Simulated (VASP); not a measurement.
# A VASP study of BaCoSO (LDA + U): structure first, properties next, part 2 of 9

How well does LDA + U reproduce what experiment finds for BaCoSO? The cell is relaxed first, and properties follow on it. The start is a computed cell from the Materials Project.

VASP 6.6.1, plane waves and PAW; the level of theory is named at each step.

So far: The structure; Full relaxation (LDA + U).

## 2. Full relaxation (LDA + U) (continued)

Level of this step: LDA, DFT+U (Co d 5 eV), spin-polarised from a ferromagnetic start; plane waves and PAW (Ba_sv, Co, S, O) (VASP).

From OUTCAR (step 2):

```text
ion  position               nearest neighbor table
   1  0.386  0.250  0.227-   7 2.93   8 2.93   7 2.93   8 2.93   5 3.24   5 3.24   6 3.25   6 3.25
                             3 3.36   3 3.36   4 3.70   4 3.70   4 3.70   4 3.70   3 3.77   2 4.26
   2  0.614  0.750  0.773-   7 2.93   8 2.93   7 2.93   8 2.93   6 3.24   6 3.24   5 3.25   5 3.25
                             4 3.36   4 3.36   3 3.70   3 3.70   3 3.70   3 3.70   4 3.77   1 4.26
   3  0.094  0.250  0.811-   7 1.97   8 1.97   5 2.37   5 2.37   1 3.36   1 3.36   2 3.70   2 3.70
                             2 3.70   2 3.70   1 3.77
   4  0.906  0.750  0.189-   7 1.97   8 1.97   6 2.37   6 2.37   2 3.36   2 3.36   1 3.70   1 3.70
                             1 3.70   1 3.70   2 3.77
   5  0.690  0.250  0.619-   3 2.37   3 2.37   1 3.24   1 3.24   2 3.25   2 3.25
   6  0.310  0.750  0.381-   4 2.37   4 2.37   2 3.24   2 3.24   1 3.25   1 3.25
   7  0.000  0.500  0.000-   3 1.97   4 1.97   2 2.93   2 2.93   1 2.93   1 2.93
   8  0.000  0.000  0.000-   3 1.97   4 1.97   2 2.93   2 2.93   1 2.93   1 2.93

  LATTYP: Found a base centered orthorhombic cell.
 ALAT       =     4.0354200000
 B/A-ratio  =     3.2001115126
 C/A-ratio  =     1.5313261073

 Subroutine GETGRP returns: Found  8 space group operations
 (whereof  4 operations were pure point group operations)

The static configuration has the point symmetry C_2h.
 The point group associated with its full space group is D_2h.

 Found     18 irreducible k-points:

   k-points           NKPTS =     18   k-points in BZ     NKDIM =     18   number of bands    NBANDS=     46

   dimension x,y,z NGX =    30 NGY =   48 NGZ =   50
   dimension x,y,z NGXF=    60 NGYF=   96 NGZF=  100

   ENCUT  =  520.0 eV  38.22 Ry    6.18 a.u.   7.50 11.49 12.58*2*pi/ulx,y,z

   NELECT =      62.0000    total number of electrons

 k-points in reciprocal lattice and weights: Automatic mesh
   0.00000000  0.00000000  0.00000000       0.013
   0.20000000  0.00000000  0.00000000       0.053
   0.40000000  0.00000000  0.00000000       0.053
   0.00000000  0.33333333  0.00000000       0.027
   0.20000000  0.33333333  0.00000000       0.107
   0.40000000  0.33333333  0.00000000       0.107
   0.00000000  0.00000000  0.20000000       0.027
   0.40000000  0.00000000  0.20000000       0.027
  -0.40000000  0.00000000  0.20000000       0.053
[...]
0.00000000  0.33333333  0.40000000       0.053
  -0.20000000  0.33333333  0.40000000       0.053

atom =   3  type =  2  l = 2

 onsite density matrix

spin component  1

  0.9797 -0.0000  0.0000 -0.0000 -0.0000
 -0.0000  0.9967 -0.0000  0.0000  0.0000
  0.0000 -0.0000  0.9864 -0.0000 -0.0039
 -0.0000  0.0000 -0.0000  0.9702  0.0000
 -0.0000  0.0000 -0.0039  0.0000  0.9655

spin component  2

  0.1384  0.0000 -0.0000  0.0000 -0.0000
  0.0000  0.1562 -0.0000 -0.0000 -0.0000
 -0.0000 -0.0000  0.2792  0.0000  0.2937
  0.0000 -0.0000  0.0000  0.9540  0.0000
 -0.0000 -0.0000  0.2937  0.0000  0.8158

 occupancies and eigenvectors

  o =  0.1384  v =  0.0000  0.0000  0.0000  0.0000  0.0000  1.0000  0.0000  0.0000  0.0000  0.0000      0.0000  0.0000  0.0000  0.0000  0.0000  0.0000  0.0000  0.0000  0.0000  0.0000
  o =  0.1497  v =  0.0000  0.0000  0.0000  0.0000  0.0000  0.0000  0.0000 -0.9150 -0.0000  0.4035      0.0000  0.0000  0.0000  0.0000  0.0000  0.0000  0.0000  0.0000  0.0000  0.0000
  o =  0.1562  v =  0.0000  0.0000  0.0000  0.0000  0.0000  0.0000 -1.0000 -0.0000 -0.0000  0.0000      0.0000  0.0000  0.0000  0.0000  0.0000  0.0000  0.0000  0.0000  0.0000  0.0000
  o =  0.9453  v =  0.0000  0.0000  0.0000  0.0000  0.0000  0.0000  0.0000 -0.4035 -0.0000 -0.9150      0.0000  0.0000  0.0000  0.0000  0.0000  0.0000  0.0000  0.0000  0.0000  0.0000
  o =  0.9540  v =  0.0000  0.0000  0.0000  0.0000  0.0000  0.0000  0.0000  0.0000 -1.0000  0.0000      0.0000  0.0000  0.0000  0.0000  0.0000  0.0000  0.0000  0.0000  0.0000  0.0000
  o =  0.9648  v =  0.0000  0.0000  0.1785 -0.0000  0.9839  0.0000  0.0000  0.0000  0.0000  0.0000      0.0000  0.0000  0.0000  0.0000  0.0000  0.0000  0.0000  0.0000  0.0000  0.0000
  o =  0.9702  v =  0.0000  0.0000  0.0000 -1.0000 -0.0000  0.0000  0.0000  0.0000  0.0000  0.0000      0.0000  0.0000  0.0000  0.0000  0.0000  0.0000  0.0000  0.0000  0.0000  0.0000
  o =  0.9797  v =  1.0000  0.0000  0.0000  0.0000  0.0000  0.0000  0.0000  0.0000  0.0000  0.0000      0.0000  0.0000  0.0000  0.0000  0.0000  0.0000  0.0000  0.0000  0.0000  0.0000
  o =  0.9871  v =  0.0000 -0.0000  0.9839  0.0000 -0.1785  0.0000  0.0000  0.0000  0.0000  0.0000      0.0000  0.0000  0.0000  0.0000  0.0000  0.0000  0.0000  0.0000  0.0000  0.0000
  o =  0.9967  v =  0.0000  1.0000  0.0000  0.0000 -0.0000  0.0000  0.0000  0.0000  0.0000  0.0000      0.0000  0.0000  0.0000  0.0000  0.0000  0.0000  0.0000  0.0000  0.0000  0.0000

atom =   4  type =  2  l = 2

 onsite density matrix

spin component  1

  0.9797 -0.0000  0.0000 -0.0000 -0.0000
 -0.0000  0.9967 -0.0000  0.0000 -0.0000
  0.0000 -0.0000  0.9864 -0.0000 -0.0039
 -0.0000  0.0000 -0.0000  0.9702  0.0000
 -0.0000 -0.0000 -0.0039  0.0000  0.9655

spin component  2

  0.1384  0.0000 -0.0000  0.0000 -0.0000
  0.0000  0.1562 -0.0000 -0.0000  0.0000
 -0.0000 -0.0000  0.2792  0.0000  0.2937
  0.0000 -0.0000  0.0000  0.9540  0.0000
 -0.0000  0.0000  0.2937  0.0000  0.8158

 occupancies and eigenvectors

  o =  0.1384  v =  0.0000  0.0000  0.0000  0.0000  0.0000  1.0000  0.0000  0.0000  0.0000  0.0000      0.0000  0.0000  0.0000  0.0000  0.0000  0.0000  0.0000  0.0000  0.0000  0.0000
  o =  0.1497  v =  0.0000  0.0000  0.0000  0.0000  0.0000  0.0000  0.0000 -0.9150  0.0000  0.4035      0.0000  0.0000  0.0000  0.0000  0.0000  0.0000  0.0000  0.0000  0.0000  0.0000
  o =  0.1562  v =  0.0000  0.0000  0.0000  0.0000  0.0000  0.0000 -1.0000 -0.0000  0.0000  0.0000      0.0000  0.0000  0.0000  0.0000  0.0000  0.0000  0.0000  0.0000  0.0000  0.0000
  o =  0.9453  v =  0.0000  0.0000  0.0000  0.0000  0.0000  0.0000  0.0000 -0.4035 -0.0000 -0.9150      0.0000  0.0000  0.0000  0.0000  0.0000  0.0000  0.0000  0.0000  0.0000  0.0000
  o =  0.9540  v =  0.0000  0.0000  0.0000  0.0000  0.0000  0.0000 -0.0000  0.0000 -1.0000  0.0000      0.0000  0.0000  0.0000  0.0000  0.0000  0.0000  0.0000  0.0000  0.0000  0.0000
  o =  0.9648  v =  0.0000  0.0000  0.1785  0.0000  0.9839  0.0000  0.0000  0.0000  0.0000  0.0000      0.0000  0.0000  0.0000  0.0000  0.0000  0.0000  0.0000  0.0000  0.0000  0.0000
  o =  0.9702  v =  0.0000 -0.0000  0.0000 -1.0000  0.0000  0.0000  0.0000  0.0000  0.0000  0.0000      0.0000  0.0000  0.0000  0.0000  0.0000  0.0000  0.0000  0.0000  0.0000  0.0000
  o =  0.9797  v =  1.0000  0.0000  0.0000  0.0000  0.0000  0.0000  0.0000  0.0000  0.0000  0.0000      0.0000  0.0000  0.0000  0.0000  0.0000  0.0000  0.0000  0.0000  0.0000  0.0000
  o =  0.9871  v =  0.0000 -0.0000  0.9839  0.0000 -0.1785  0.0000  0.0000  0.0000  0.0000  0.0000      0.0000  0.0000  0.0000  0.0000  0.0000  0.0000  0.0000  0.0000  0.0000  0.0000
  o =  0.9967  v =  0.0000  1.0000  0.0000 -0.0000 -0.0000  0.0000  0.0000  0.0000  0.0000  0.0000      0.0000  0.0000  0.0000  0.0000  0.0000  0.0000  0.0000  0.0000  0.0000  0.0000

 average (electrostatic) potential at core
       1 -33.6699       2 -33.6699       3 -84.3384       4 -84.3384       5 -86.7940
       6 -86.7940       7 -71.3678       8 -71.3678

 E-fermi :   4.2661

 spin component 1
 k-point     1 :       0.0000    0.0000    0.0000
  band No.  band energies     occupation
    ...
     30       2.5052      1.00000
     31       2.5780      1.00000
     32       3.6817      1.00000
     33       3.8773      1.00000
     34       4.0546      1.00000
     35       6.9475      0.00000
     36       7.2827      0.00000
     37       7.5414      0.00000
     38       8.1195      0.00000
     39       8.9591      0.00000
    ...

 k-point     2 :       0.2000    0.0000    0.0000
  band No.  band energies     occupation
    ...
     30       2.4393      1.00000
     31       2.7545      1.00000
     32       2.8280      1.00000
     33       3.3143      1.00000
     34       3.8217      1.00000
     35       7.8913      0.00000
     36       8.2160      0.00000
     37       8.4631      0.00000
     38       8.5736      0.00000
     39       8.8441      0.00000
    ...

 k-point     3 :       0.4000    0.0000    0.0000
  band No.  band energies     occupation
    ...
     30       2.6589      1.00000
     31       2.6881      1.00000
     32       3.1102      1.00000
     33       3.1974      1.00000
     34       3.2241      1.00000
     35       7.4680      0.00000
     36       8.4177      0.00000
     37       8.5948      0.00000
     38       9.0065      0.00000
     39       9.2656      0.00000
    ...

 k-point     4 :       0.0000    0.3333    0.0000
  band No.  band energies     occupation
    ...
     30       2.5218      1.00000
     31       3.1833      1.00000
     32       3.4422      1.00000
     33       3.5559      1.00000
     34       3.6895      1.00000
     35       7.4612      0.00000
     36       7.5567      0.00000
     37       7.6323      0.00000
     38       7.6363      0.00000
     39       8.3803      0.00000
    ...

 k-point     5 :       0.2000    0.3333    0.0000
  band No.  band energies     occupation
    ...
     30       2.3053      1.00000
     31       2.7967      1.00000
     32       3.0142      1.00000
     33       3.2239      1.00000
     34       3.4732      1.00000
     35       7.8906      0.00000
     36       8.1268      0.00000
     37       8.3217      0.00000
     38       8.5931      0.00000
     39       8.7247      0.00000
    ...

 k-point     6 :       0.4000    0.3333    0.0000
  band No.  band energies     occupation
    ...
     30       2.4291      1.00000
     31       2.5278      1.00000
     32       2.6992      1.00000
     33       2.9261      1.00000
     34       3.0723      1.00000
     35       7.9948      0.00000
     36       8.2298      0.00000
     37       8.6533      0.00000
     38       8.8919      0.00000
     39       9.1621      0.00000
    ...

  Total        0.0031823     -0.0250572     -0.0314171      0.0000000      0.0000000      0.0000000
  in kB        0.0345375     -0.2719480     -0.3409732      0.0000000      0.0000000      0.0000000
  external PRESSURE =      -0.1927946 kB  Pullay stress =       0.0000000 kB

  energy-cutoff  :      520.00
  volume of cell :      147.62
      direct lattice vectors                 reciprocal lattice vectors
     3.925496753  0.000000000  0.000000000     0.254744829  0.079818710 -0.000000000
     0.000000000  0.000000000  6.003389587     0.000000000  0.000000000  0.166572565
     1.962748376 -6.264195415  0.000000000     0.000000000 -0.159637421  0.000000000

 POSITION                                       TOTAL-FORCE (eV/Angst)
 -----------------------------------------------------------------------------------
      1.96275     -1.41239      1.50085        -0.000000      0.009152     -0.000000
      3.92550     -4.85180      4.50254         0.000000     -0.009152      0.000000
      1.96275     -5.07564      1.50085         0.000000     -0.006379      0.000000
      3.92550     -1.18856      4.50254         0.000000      0.006379     -0.000000
      3.92550     -3.86228      1.50085         0.000000     -0.006033      0.000000
      1.96275     -2.40192      4.50254        -0.000000      0.006033     -0.000000
      0.00000      0.00000      3.00169         0.000000     -0.000000     -0.000000
      0.00000      0.00000      0.00000         0.000000     -0.000000     -0.000000
 -----------------------------------------------------------------------------------
    total drift:                                0.000000     -0.000000      0.000000

  FREE ENERGIE OF THE ION-ELECTRON SYSTEM (eV)
  ---------------------------------------------------
  free  energy   TOTEN  =       -48.4838227945 eV

  energy  without entropy=      -48.4838227945  energy(sigma->0) =      -48.48382279

 reached required accuracy - stopping structural energy minimisation

 total charge
# of ion       s       p       d       tot
------------------------------------------
    1        2.008   5.608   0.329   7.945
    2        2.008   5.608   0.329   7.945
    3        0.400   0.495   7.213   8.109
    4        0.400   0.495   7.213   8.109
    5        1.315   2.453   0.000   3.768
    6        1.315   2.453   0.000   3.768
    7        1.537   3.434   0.000   4.971
    8        1.537   3.434   0.000   4.971
--------------------------------------------------
tot         10.520  23.980  15.085  49.586

 magnetization (x)
# of ion       s       p       d       tot
------------------------------------------
    1        0.000   0.001   0.005   0.007
    2        0.000   0.001   0.005   0.007
    3        0.018   0.051   2.552   2.621
    4        0.018   0.051   2.552   2.621
    5        0.006   0.068   0.000   0.074
    6        0.006   0.068   0.000   0.074
    7        0.008   0.142   0.000   0.150
    8        0.008   0.142   0.000   0.150
--------------------------------------------------
tot          0.065   0.522   5.115   5.702

[... 6 further parts left out ...]
```

The magnetic state follows from one typed start and may not be the lowest. The gap is read on the k-mesh alone, so it is an upper bound where the band edges lie off the mesh. The valence top and the conduction bottom belong to opposite spins. Harder data sets than Ba_sv exist (the GW ones), and pressures, volumes and forces can shift noticeably with them. After so large a change of volume the plane waves of the start cell no longer fit, so the final stress carries a basis-set error. The run keeps the 8 symmetry operations of its start, so it cannot find a distortion of lower symmetry.

Step by step:

| step | energy less that of the first step (eV) | largest force (eV/Å) | pressure (GPa) | volume (Å³) |
| --- | --- | --- | --- | --- |
| 1 | 0.0000 | 0.4286 | -6.32 | 161.02 |
| 2 | -0.2162 | 0.4586 | 3.42 | 143.20 |
| 3 | -0.2739 | 0.1409 | -0.11 | 148.45 |
| 4 | -0.2738 | 0.1552 | 0.03 | 148.20 |
| 5 | -0.2761 | 0.0847 | 0.09 | 147.92 |
| 6 | -0.2763 | 0.0916 | 0.12 | 147.80 |
| 7 | -0.2773 | 0.0530 | -0.09 | 148.02 |
| 8 | -0.2775 | 0.0316 | -0.22 | 148.17 |
| 9 | -0.2781 | 0.0250 | -0.05 | 147.83 |
| 10 | -0.2782 | 0.0352 | -0.02 | 147.72 |
| 11 | -0.2781 | 0.0561 | 0.09 | 147.50 |
| 12 | -0.2782 | 0.0390 | 0.03 | 147.67 |
| 13 | -0.2782 | 0.0383 | 0.02 | 147.69 |
| 14 | -0.2783 | 0.0198 | 0.03 | 147.61 |
| 15 | -0.2784 | 0.0164 | 0.05 | 147.52 |
| 16 | -0.2785 | 0.0092 | -0.02 | 147.62 |

| conventional cell, symmetrised | before | after | change |
| --- | --- | --- | --- |
| a (Å) | 4.035 | 3.925 | -2.7 % |
| b (Å) | 12.914 | 12.528 | -3.0 % |
| c (Å) | 6.180 | 6.003 | -2.9 % |
| volume (Å³/atom) | 20.13 | 18.45 | -8.3 % |

The atoms that moved most (Å, as changes of fractional coordinates times the final cell):

| atom | dx | dy | dz | length |
| --- | --- | --- | --- | --- |
| S6 | 0.000 | -0.016 | 0.000 | 0.016 |
| S5 | 0.000 | 0.016 | 0.000 | 0.016 |
| Ba1 | 0.000 | 0.011 | 0.000 | 0.011 |
| Ba2 | 0.000 | -0.011 | 0.000 | 0.011 |
| Co4 | 0.000 | -0.006 | 0.000 | 0.006 |
| Co3 | 0.000 | 0.006 | 0.000 | 0.006 |

Final coordinates:

```xyz
8
Lattice="3.9255 0.0000 0.0000 0.0000 0.0000 6.0034 1.9627 -6.2642 0.0000" Properties=species:S:1:pos:R:3 pbc="T T T"
Ba    1.9627   -1.4124    1.5008
Ba    3.9255   -4.8518    4.5025
Co    1.9627   -5.0756    1.5008
Co    3.9255   -1.1886    4.5025
S     3.9255   -3.8623    1.5008
S     1.9627   -2.4019    4.5025
O     0.0000    0.0000    3.0017
O     0.0000    0.0000    0.0000
```

A gap read on the k-mesh alone can miss the band edges.

This step gave:

```yaml
electrons: 62
bands: 46
irreducible_k_points: 18
symmetry_operations: 8
free_energy_toten: -48.48 eV
fermi_energy: 4.266 eV
pressure: -0.01928 GPa
moment_of_the_cell_from_the_last_line_of_the_log: 6 μB
metallic: no
valence_top_at_k: 0, 0, 0
conduction_bottom_at_k: -0.4, 0, 0.2
least_direct_gap_at_k: -0.4, 0, 0.2
scf_cycles_over_all_ionic_steps: 121
gap_on_the_k_mesh: 1.145 eV
least_direct_gap_on_the_k_mesh: 1.378 eV
```

Spin moment in the PAW sphere by atom:

| atom | spin moment in the PAW sphere (μB) |
| --- | --- |
| Ba1 | 0.01 |
| Ba2 | 0.01 |
| Co3 | 2.62 |
| Co4 | 2.62 |
| S5 | 0.07 |
| S6 | 0.07 |
| O7 | 0.15 |
| O8 | 0.15 |

It ends with a largest force of 0.009 eV/Å and a pressure of -0.02 GPa.

Measured cost of this study's runs, whether or not they are used above (VASP, BaCoSO, 8 atoms, cutoff 520 eV), all on 4 MPI ranks of Intel Xeon 6975P-C (Granite Rapids), shared host:

| run | level | k-mesh | runs | wall time |
| --- | --- | --- | --- | --- |
| cell relaxation | LDA+U, spin-polarised | 5×3×5 | 2 | 50 s to 6.1 min each |
| SCF | LDA+U, spin-polarised | 5×3×5 | 1 | 46 s |
| SCF and bands | LDA+U, spin-polarised | 5×3×5 | 1 | 4.8 min |
| SCF and DOS | LDA+U, spin-polarised | 8×5×8 | 1 | 3.2 min |
| SCF and optical response | LDA+U, spin-polarised | 8×5×8 | 1 | 5.8 min |
| SCF and bands | LDA+U, spin-orbit | 4×3×4 | 1 | 13 min |

[end of part 2 of 9]

[Lines on the potential files, build, host, timing and source positions are cut from VASP's logs without a mark.]

[Logs are printed without paths, hosts, clocks, repeated set-up lines and the standing remarks that a program may print on its own settings, such as how far it seeks lower states.]

[Hosts, paths, dates, database ids (printed as entryN), source tags and the programs' standing remarks are cut or masked in the printed files.]

[A measured line is paired with the nearest computed mode of its activity, which favours agreement.]

[In band tables of VASP the shares of atoms and orbitals are scaled to a sum of 1 inside the atoms' spheres.]
